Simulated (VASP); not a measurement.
# Li2HfN2 (P-3m1) in VASP: a series of runs

Li2HfN2 is run at these levels: r2SCAN; tasks: single point.

All numbers are computed with VASP 6.6.1; they aren't measurements. Logs are shortened: lines on timing, memory, paths and dates and some standing lists are left out, and cuts for length are marked.

## Step 1: The cell of the first run

The structure is trigonal, space group P-3m1 (No. 164). Conventional cell: a = 3.148 Å, b = 3.148 Å, c = 5.275 Å, α = 90.00°, β = 90.00°, γ = 120.00°. Li (site symmetry 3m) has 4 N at 2.01 to 2.09 Å and 3 Li at 2.20 Å and 3 Hf at 2.72 Å within 2.8 Å. Hf (site symmetry -3m) has 6 N at 2.16 Å and 6 Li at 2.72 Å within 2.9 Å. Within 2.7 Å of N (site symmetry 3m) lie 4 Li at 2.01 to 2.09 Å and 3 Hf at 2.16 Å.

## Step 2: Single point, r2SCAN

Contents of POSCAR:

```
Li2HfN2
1.0
    3.1483876651      0.0000000000      0.0000000000
   -1.5741938374      2.7265837010      0.0000000000
    0.0000000000      0.0000000000      5.2749280700
Li Hf N
2 1 2
Direct
    0.6666666667      0.3333333333      0.3827885700
    0.3333333333      0.6666666667      0.6172114300
    0.0000000000      0.0000000000      0.0000000000
    0.6666666667      0.3333333333      0.7793848600
    0.3333333333      0.6666666667      0.2206151400
```

Contents of INCAR.step1:

```
  PREC = Accurate
  ENCUT = 520
  ISMEAR = 0
  SIGMA = 0.01
  LREAL = F
  LASPH = T
  NELM = 80
  NBANDS = 21
  GGA = PE
  ALGO = Normal
  EDIFF = 1E-4
  LWAVE = T
  LCHARG = F
```

Contents of INCAR.step2:

```
  PREC = Accurate
  ENCUT = 520
  EDIFF = 1E-7
  ISMEAR = 0
  SIGMA = 0.01
  LREAL = F
  LASPH = T
  NELM = 80
  ALGO = Normal
  ISIF = 2
  LWAVE = F
  LCHARG = F
  METAGGA = R2SCAN
  LMIXTAU = T
  NBANDS = 21
  ISTART = 1
```

Contents of KPOINTS:

```
regular mesh
0
Gamma
  6 6 3
```

Potentials or basis: VASP PAW PBE potentials, release 64 (Li_sv, Hf_pv, N).

Command:

```sh
$ cat potpaw_PBE.64/Li_sv/POTCAR potpaw_PBE.64/Hf_pv/POTCAR potpaw_PBE.64/N/POTCAR > POTCAR
$ cp INCAR.step1 INCAR
$ mpirun -np 1 vasp_std > vasp.out
$ cp INCAR.step2 INCAR
$ mpirun -np 1 vasp_std > vasp.out
```

OUTCAR:

```text
PREC = Accurate
   ENCUT = 520
   EDIFF = 1E-7
   ISMEAR = 0
   LREAL = F
   LASPH = T
   NELM = 80
   ISIF = 2
   METAGGA = R2SCAN
   ISTART = 1

 ion  position               nearest neighbor table
   1  0.667  0.333  0.383-   5 2.01   5 2.01   5 2.01   4 2.09   2 2.20   2 2.20   2 2.20   3 2.72
                             3 2.72   3 2.72
   2  0.333  0.667  0.617-   4 2.01   4 2.01   4 2.01   5 2.09   1 2.20   1 2.20   1 2.20   3 2.72
                             3 2.72   3 2.72
   3  0.000  0.000  0.000-   4 2.16   5 2.16   4 2.16   5 2.16   4 2.16   5 2.16   2 2.72   1 2.72
                             1 2.72   2 2.72   1 2.72   2 2.72
   4  0.667  0.333  0.779-   2 2.01   2 2.01   2 2.01   1 2.09   3 2.16   3 2.16   3 2.16
   5  0.333  0.667  0.221-   1 2.01   1 2.01   1 2.01   2 2.09   3 2.16   3 2.16   3 2.16

  LATTYP: Found a hexagonal cell.
 ALAT       =     3.1483876651
 C/A-ratio  =     1.6754379165

  Lattice vectors:

 A1 = (   3.1483876651,   0.0000000000,   0.0000000000)
 A2 = (  -1.5741938374,   2.7265837010,   0.0000000000)
 A3 = (   0.0000000000,   0.0000000000,   5.2749280700)

Analysis of symmetry for initial positions (statically):
=====================================================================
 Subroutine PRICEL returns:
 Original cell was already a primitive cell.

 Routine SETGRP: Setting up the symmetry group for a
 hexagonal supercell.

 Subroutine GETGRP returns: Found 12 space group operations
 (whereof 12 operations were pure point group operations)
 out of a pool of 24 trial point group operations.

The static configuration has the point symmetry D_3d.

Analysis of symmetry for dynamics (positions and initial velocities):
=====================================================================
 Subroutine PRICEL returns:
 Original cell was already a primitive cell.

 Routine SETGRP: Setting up the symmetry group for a
 hexagonal supercell.

 Subroutine GETGRP returns: Found 12 space group operations
 (whereof 12 operations were pure point group operations)
 out of a pool of 24 trial point group operations.

The dynamic configuration has the point symmetry D_3d.

 Subroutine INISYM returns: Found 12 space group operations
 (whereof 12 operations are pure point group operations),
 and found     1 'primitive' translations

----------------------------------------------------------------------------------------

                                     Primitive cell

  volume of cell :      45.2818

  direct lattice vectors                    reciprocal lattice vectors
     3.148387665  0.000000000  0.000000000     0.317622893  0.183379663  0.000000000
    -1.574193837  2.726583701  0.000000000     0.000000000  0.366759326  0.000000000
     0.000000000  0.000000000  5.274928070     0.000000000  0.000000000  0.189576045

  length of vectors
     3.148387665  3.148387669  5.274928070     0.366759326  0.366759326  0.189576045

  position of ions in fractional coordinates (direct lattice)
     0.666666667  0.333333333  0.382788570
     0.333333333  0.666666667  0.617211430
     0.000000000  0.000000000  0.000000000
     0.666666667  0.333333333  0.779384860
     0.333333333  0.666666667  0.220615140

  ion indices of the primitive-cell ions
   primitive index   ion index
                 1           1
                 2           2
                 3           3
                 4           4
                 5           5

----------------------------------------------------------------------------------------

 KPOINTS: regular mesh

Automatic generation of k-mesh.
 Grid dimensions read from file:
 generate k-points for:    6    6    3

 Generating k-lattice:

  Cartesian coordinates                     Fractional coordinates (reciprocal lattice)
     0.052937149  0.030563277  0.000000000     0.166666667  0.000000000  0.000000000
     0.000000000  0.061126554  0.000000000     0.000000000  0.166666667  0.000000000
     0.000000000  0.000000000  0.063192015     0.000000000  0.000000000  0.333333333

  Length of vectors
     0.061126554  0.061126554  0.063192015

  Shift w.r.t. Gamma in fractional coordinates (k-lattice)
     0.000000000  0.000000000  0.000000000

 Subroutine IBZKPT returns following result:
 ===========================================

 Found     17 irreducible k-points:

 Following reciprocal coordinates:
            Coordinates               Weight
  0.000000  0.000000  0.000000      1.000000
  0.166667  0.000000  0.000000      6.000000
  0.333333  0.000000  0.000000      6.000000
  0.500000  0.000000  0.000000      3.000000
  0.166667  0.166667  0.000000      6.000000
  0.333333  0.166667  0.000000     12.000000
[... 9 lines left out ...]
 -0.166667  0.500000  0.333333     12.000000
  0.333333  0.333333  0.333333      4.000000
   k-points           NKPTS =     17   k-points in BZ     NKDIM =     17   number of bands    NBANDS=     21
   number of dos      NEDOS =    301   number of ions     NIONS =      5
   total plane-waves  NPLWV =  23040
   dimension x,y,z NGX =    24 NGY =   24 NGZ =   40
   dimension x,y,z NGXF=    48 NGYF=   48 NGZF=   80
   ions per type =               2   1   2
   NGX,Y,Z   is equivalent  to a cutoff of  12.67, 12.67, 12.61 a.u.
   NGXF,Y,Z  is equivalent  to a cutoff of  25.35, 25.35, 25.21 a.u.
 SYSTEM =  unknown system
   PREC   = accura    normal or accurate (medium, high low for compatibility)
   ISTART =      1    job   : 0-new  1-cont  2-samecut
   ICHARG =      0    charge: 1-file 2-atom 10-const
   ISPIN  =      1    spin polarized calculation?
   LNONCOLLINEAR =      F non collinear calculations
   LSORBIT =      F    spin-orbit coupling
   LASPH  =      T    aspherical Exc in radial PAW
   ENCUT  =  520.0 eV  38.22 Ry    6.18 a.u.   5.85  5.85  9.81*2*pi/ulx,y,z
   NELM   =     80;   NELMIN=  2; NELMDL=  0     # of ELM steps
   EDIFF  = 0.1E-06   stopping-criterion for ELM
   LREAL  =      F    real-space projection
   EDIFFG = 0.1E-05   stopping-criterion for IOM
   NSW    =      0    number of steps for IOM
   IBRION =     -1    ionic relax: 0-MD 1-quasi-New 2-CG
   NFREE  =      0    steps in history (QN), initial steepest desc. (CG)
   ISIF   =      2    stress and relaxation
   ISYM   =      2    0-nonsym 1-usesym 2-fastsym
   POTIM  = 0.5000    time-step for ionic-motion
   TEBEG  =    0.0;   TEEND  =   0.0 temperature during run
   PSTRESS=    0.0 pullay stress
   NELECT =      26.0000    total number of electrons
   NUPDOWN=      -1.0000    fix difference up-down
   EMIN   =  10.00;   EMAX   =-10.00  energy-range for DOS
   EFERMI =   0.00;   METHOD = LEGACY
   ISMEAR =     0;   SIGMA  =   0.01  broadening in eV -4-tet -1-fermi 0-gaus
   EFERMI_NEDOS =   21; number of points for ismear=-14 and -15
   IALGO  =     38    algorithm
   IMIX   =      4    mixing-type and parameters
     AMIX     =   0.40;   BMIX     =  1.00
     AMIX_MAG =   1.60;   BMIX_MAG =  1.00
  volume/ion in A,a.u.               =       9.06        61.12
  Fermi-wavevector in a.u.,A,eV,Ry     =   1.360687  2.571325 25.190749  1.851468
  Thomas-Fermi vector in A             =   2.487327
   LORBIT       =      0    0 simple, 1 ext, 2 COOP (PROOUT), +10 PAW based schemes
   METAGGA = R2SCAN    functional components
   LHFCALC =     F    Hartree Fock is set to
   AEXX    =    0.0000 exact exchange contribution
   IVDW    =     0    specifies the selected vdW correction
   LEPSILON=     F    determine dielectric tensor
   LRPA    =     F    only Hartree local field effects (RPA)
 non-spin polarized calculation
 Gauss-broadening in eV      SIGMA  =   0.01
  energy-cutoff  :      520.00
  volume of cell :       45.28
 maximum number of plane-waves:      1237
 NGX is ok and might be reduce to    24
   NGX = 11   NGY = 11   NGZ = 19

 number of electron      26.0000008 magnetization

 Free energy of the ion-electron system (eV)
  ---------------------------------------------------
  ext. energy  EPLUGINS =         0.00000000
  ---------------------------------------------------
  free energy    TOTEN  =       -75.11420654 eV

  energy without entropy =      -75.11420654  energy(sigma->0) =      -75.11420654

 E-fermi :   4.8997     XC(G=0): -12.1823

 val. band max:        4.7471227653   @ k =   0.0000   0.0000   0.0000
 cond. band min:       7.2063132942   @ k =   0.5000   0.0000   0.3333
 fundamental gap:      2.4591905289
 Fermi energy:         4.8996995089

 k-point     1 :       0.0000    0.0000    0.0000
  band No.  band energies     occupation
      1     -41.2287      2.00000
      2     -40.9918      2.00000
      3     -25.8117      2.00000
      4     -25.2603      2.00000
      5     -25.2603      2.00000
      6     -10.4346      2.00000
[... 13 lines left out ...]
     20      13.9945      0.00000
     21      15.4406      0.00000

 k-point     2 :       0.1667    0.0000    0.0000
  band No.  band energies     occupation
      1     -41.2114      2.00000
      2     -41.0024      2.00000
      3     -25.7618      2.00000
      4     -25.4958      2.00000
      5     -25.3078      2.00000
      6      -9.9678      2.00000
[... 13 lines left out ...]
     20      15.1574      0.00000
     21      16.0961      0.00000

 k-point     3 :       0.3333    0.0000    0.0000
  band No.  band energies     occupation
      1     -41.1687      2.00000
      2     -41.0318      2.00000
      3     -25.9401      2.00000
      4     -25.6557      2.00000
      5     -25.4014      2.00000
      6      -9.3559      2.00000
[... 13 lines left out ...]
     20      15.3989      0.00000
     21      17.4909      0.00000
[... 289 lines left out ...]
 k-point    16 :      -0.1667    0.5000    0.3333
  band No.  band energies     occupation
      1     -41.1365      2.00000
      2     -41.0575      2.00000
      3     -26.0346      2.00000
      4     -25.6104      2.00000
      5     -25.5680      2.00000
      6      -9.1831      2.00000
[... 13 lines left out ...]
     20      16.2961      0.00000
     21      17.1550      0.00000

 k-point    17 :       0.3333    0.3333    0.3333
  band No.  band energies     occupation
      1     -41.0953      2.00000
      2     -41.0953      2.00000
      3     -25.8729      2.00000
      4     -25.8729      2.00000
      5     -25.5810      2.00000
      6      -8.7428      2.00000
[... 13 lines left out ...]
     20      16.9034      0.00000
     21      16.9035      0.00000

------------------------ aborting loop because EDIFF is reached ----------------------------------------

  FORCE on cell =-STRESS in cart. coord.  units (eV):
  Direction    XX          YY          ZZ          XY          YZ          ZX
  --------------------------------------------------------------------------------------
  -------------------------------------------------------------------------------------
  Total        5.5641054      5.5641054      4.5800208     -0.0000000      0.0000000      0.0000000
  in kB      196.8712756    196.8712759    162.0520232     -0.0000004      0.0000000      0.0000000
  external PRESSURE =     185.2648583 kB  Pullay stress =       0.0000000 kB

 VOLUME and BASIS-vectors are now :
 -----------------------------------------------------------------------------
  energy-cutoff  :      520.00
  volume of cell :       45.28
      direct lattice vectors                 reciprocal lattice vectors
     3.148387665  0.000000000  0.000000000     0.317622893  0.183379663  0.000000000
    -1.574193837  2.726583701  0.000000000     0.000000000  0.366759326  0.000000000
     0.000000000  0.000000000  5.274928070     0.000000000  0.000000000  0.189576045

 POSITION                                       TOTAL-FORCE (eV/Angst)
 -----------------------------------------------------------------------------------
      1.57419      0.90886      2.01918         0.000000      0.000000      0.218486
     -0.00000      1.81772      3.25575        -0.000000      0.000000     -0.218486
      0.00000      0.00000      0.00000         0.000000      0.000000      0.000000
      1.57419      0.90886      4.11120        -0.000000     -0.000000     -0.819053
     -0.00000      1.81772      1.16373        -0.000000      0.000000      0.819053
 -----------------------------------------------------------------------------------
    total drift:                                0.000000      0.000000      0.000000

  FREE ENERGIE OF THE ION-ELECTRON SYSTEM (eV)
  ---------------------------------------------------
  free  energy   TOTEN  =       -75.1142065353 eV

  energy  without entropy=      -75.1142065353  energy(sigma->0) =      -75.11420654
```

Wall time 37 s (1 thread of Intel Xeon Platinum 8488C (Sapphire Rapids), shared host); peak memory 0.17 GiB.

What came out:

```
Free energy            : -75.1142 eV
Largest force          : 0.819 eV/Å
Band gap on the k mesh : 2.46 eV (least direct gap 3.39 eV)
```

Forces in eV/Å, atoms in the order of the input:
```
Li   0.000  0.000  0.218
Li   0.000  0.000 -0.218
Hf   0.000  0.000  0.000
N    0.000  0.000 -0.819
N    0.000  0.000  0.819
```

Levels at points of the mesh, in eV from the valence-band top:
```
           k point  band 10  band 11  band 12  band 13  band 14  band 15  band 16  band 17
(0.00, 0.00, 0.00)    -3.18    -0.48     0.00     0.00     4.21     4.21     4.80     6.18
(0.50, 0.00, 0.00)    -2.84    -2.74    -1.42    -1.28     2.59     6.81     7.30     8.08
```

Caveat: the cutoff is under 1.25 times the usual one of these potentials, so pressure, stress and relaxed cells hold a basis-set (Pulay) error; the PAW data sets were made with another functional, which shifts forces and pressure a little; spin-orbit coupling is left out, which moves the levels of the heavy elements.

## Step 3: Single point, r2SCAN

This run uses another cell than the first one, of 9.32 Å³/atom.

Changes to POSCAR since step 2:

```diff
@@ -2,5 +2,5 @@
 1.0
-    3.1483876651      0.0000000000      0.0000000000
-   -1.5741938374      2.7265837010      0.0000000000
-    0.0000000000      0.0000000000      5.2749280700
+    3.1785176074      0.0000000000      0.0000000000
+   -1.5892588086      2.7526769966      0.0000000000
+    0.0000000000      0.0000000000      5.3254089179
 Li Hf N
```

Contents of INCAR.step1:

```
PREC = Accurate
ENCUT = 520
ISMEAR = 0
SIGMA = 0.01
LREAL = F
LASPH = T
NELM = 80
NBANDS = 21
GGA = PE
ALGO = Normal
EDIFF = 1E-4
LWAVE = T
LCHARG = F
```

Contents of INCAR.step2:

```
PREC = Accurate
ENCUT = 520
EDIFF = 1E-6
ISMEAR = 0
SIGMA = 0.01
LREAL = F
LASPH = T
NELM = 80
ALGO = Normal
ISIF = 2
LWAVE = F
LCHARG = T
METAGGA = R2SCAN
LMIXTAU = T
LELF = T
LVHAR = T
NBANDS = 21
ISTART = 1
```

Contents of KPOINTS:

```
Automatic mesh
0
Gamma
  6 6 3
```

Potentials or basis: VASP PAW PBE potentials, release 64 (Li_sv, Hf_pv, N).

Command:

```sh
$ cat potpaw_PBE.64/Li_sv/POTCAR potpaw_PBE.64/Hf_pv/POTCAR potpaw_PBE.64/N/POTCAR > POTCAR
$ cp INCAR.step1 INCAR
$ mpirun -np 1 vasp_std > vasp.out
$ cp INCAR.step2 INCAR
$ mpirun -np 1 vasp_std > vasp.out
```

It took 40 s on 1 thread of Intel Xeon Platinum 8488C (Sapphire Rapids), shared host; peak memory 0.17 GiB.

Results (log left out):

```
Free energy            : -75.2385 eV
Largest force          : 0.515 eV/Å
Band gap on the k mesh : 2.43 eV (least direct gap 3.36 eV)
```

Forces on the atoms (eV/Å):
```
Li   0.000  0.000  0.150
Li   0.000  0.000 -0.150
Hf   0.000  0.000  0.000
N    0.000  0.000 -0.515
N    0.000  0.000  0.515
```

Levels at points of the mesh, in eV from the valence-band top:
```
           k point  band 9  band 10  band 11  band 12  band 13  band 14  band 15  band 16  band 17  band 18
(0.00, 0.00, 0.00)   -3.08    -3.08    -0.46     0.00     0.00     4.12     4.12     4.69     5.92     8.41
(0.50, 0.00, 0.00)   -3.24    -2.75    -2.73    -1.42    -1.27     2.55     6.64     7.10     7.89     9.65
```

Caveat: the cutoff is under 1.25 times the usual one of these potentials, so pressure, stress and relaxed cells hold a basis-set (Pulay) error; the PAW data sets were made with another functional, which shifts forces and pressure a little; spin-orbit coupling is left out, which moves the levels of the heavy elements.

## Step 4: Single point, r2SCAN

This run uses another cell than the first one, of 9.58 Å³/atom.

Changes to POSCAR since step 3:

```diff
@@ -2,5 +2,5 @@
 1.0
-    3.1785176074      0.0000000000      0.0000000000
-   -1.5892588086      2.7526769966      0.0000000000
-    0.0000000000      0.0000000000      5.3254089179
+    3.2080869111      0.0000000000      0.0000000000
+   -1.6040434605      2.7782847647      0.0000000000
+    0.0000000000      0.0000000000      5.3749504504
 Li Hf N
```

Contents of INCAR.step1:

```
  PREC = Accurate
  ENCUT = 520
  ISMEAR = 0
  SIGMA = 0.01
  LREAL = False
  LASPH = True
  NELM = 80
  NBANDS = 21
  GGA = PE
  ALGO = Normal
  EDIFF = 1E-4
  LWAVE = True
  LCHARG = False
```

Contents of INCAR.step2:

```
  PREC = Accurate
  ENCUT = 520
  EDIFF = 1E-6
  ISMEAR = 0
  SIGMA = 0.01
  LREAL = False
  LASPH = True
  NELM = 80
  ALGO = Normal
  ISIF = 2
  LWAVE = False
  LCHARG = True
  METAGGA = R2SCAN
  LMIXTAU = True
  LELF = True
  LVHAR = True
  NBANDS = 21
  ISTART = 1
```

Contents of KPOINTS:

```
regular mesh
0
Gamma
  6 6 3
```

Command:

```sh
$ cat potpaw_PBE.64/Li_sv/POTCAR potpaw_PBE.64/Hf_pv/POTCAR potpaw_PBE.64/N/POTCAR > POTCAR
$ cp INCAR.step1 INCAR
$ mpirun -np 1 vasp_std > vasp.out
$ cp INCAR.step2 INCAR
$ mpirun -np 1 vasp_std > vasp.out
```

It took 42 s on 1 thread of Intel Xeon Platinum 8488C (Sapphire Rapids), shared host; peak memory 0.17 GiB.

It converged, with:

| Item | Value |
| --- | --- |
| Free energy | -75.3083 eV |
| Largest force | 0.246 eV/Å |
| Band gap on the k mesh | 2.40 eV (least direct gap 3.33 eV) |

Forces in eV/Å, atoms in the order of the input:
```
Li   0.000  0.000  0.058
Li   0.000  0.000 -0.058
Hf   0.000  0.000  0.000
N    0.000  0.000 -0.246
N    0.000  0.000  0.246
```

Levels at points of the mesh, in eV from the valence-band top:
```csv
k point,band 10,band 11,band 12,band 13,band 14,band 15,band 16,band 17
"(0.00, 0.00, 0.00)",-2.99,-0.43,0.00,0.00,4.04,4.04,4.58,5.67
"(0.50, 0.00, 0.00)",-2.72,-2.66,-1.41,-1.25,2.52,6.47,6.90,7.71
```

Caveat: the cutoff is under 1.25 times the usual one of these potentials, so pressure, stress and relaxed cells hold a basis-set (Pulay) error; the PAW data sets were made with another functional, which shifts forces and pressure a little; spin-orbit coupling is left out, which moves the levels of the heavy elements.

## Step 5: Summary

```csv
cell,gap on the mesh (eV),largest force (eV/Å)
"a = 3.148, b = 3.148, c = 5.275 Å, angles 90.0, 90.0, 120.0°, 5 atoms",2.46,0.82
"a = 3.179, b = 3.179, c = 5.325 Å, angles 90.0, 90.0, 120.0°, 5 atoms",2.43,0.52
"a = 3.208, b = 3.208, c = 5.375 Å, angles 90.0, 90.0, 120.0°, 5 atoms",2.40,0.25
```

Alike in all rows: task single point; level r2SCAN; potentials or basis VASP PAW PBE potentials, release 64 (Li_sv, Hf_pv, N); no spin polarisation; k mesh 6 × 6 × 3; cutoff (eV) 520; smearing gaussian 0.01 eV.

Caveats: the cutoff is under 1.25 times the usual one of these potentials, so pressure, stress and relaxed cells hold a basis-set (Pulay) error; the PAW data sets were made with another functional, which shifts forces and pressure a little; spin-orbit coupling is left out, which moves the levels of the heavy elements.

Absolute energies hang on the potentials; compare differences alone.
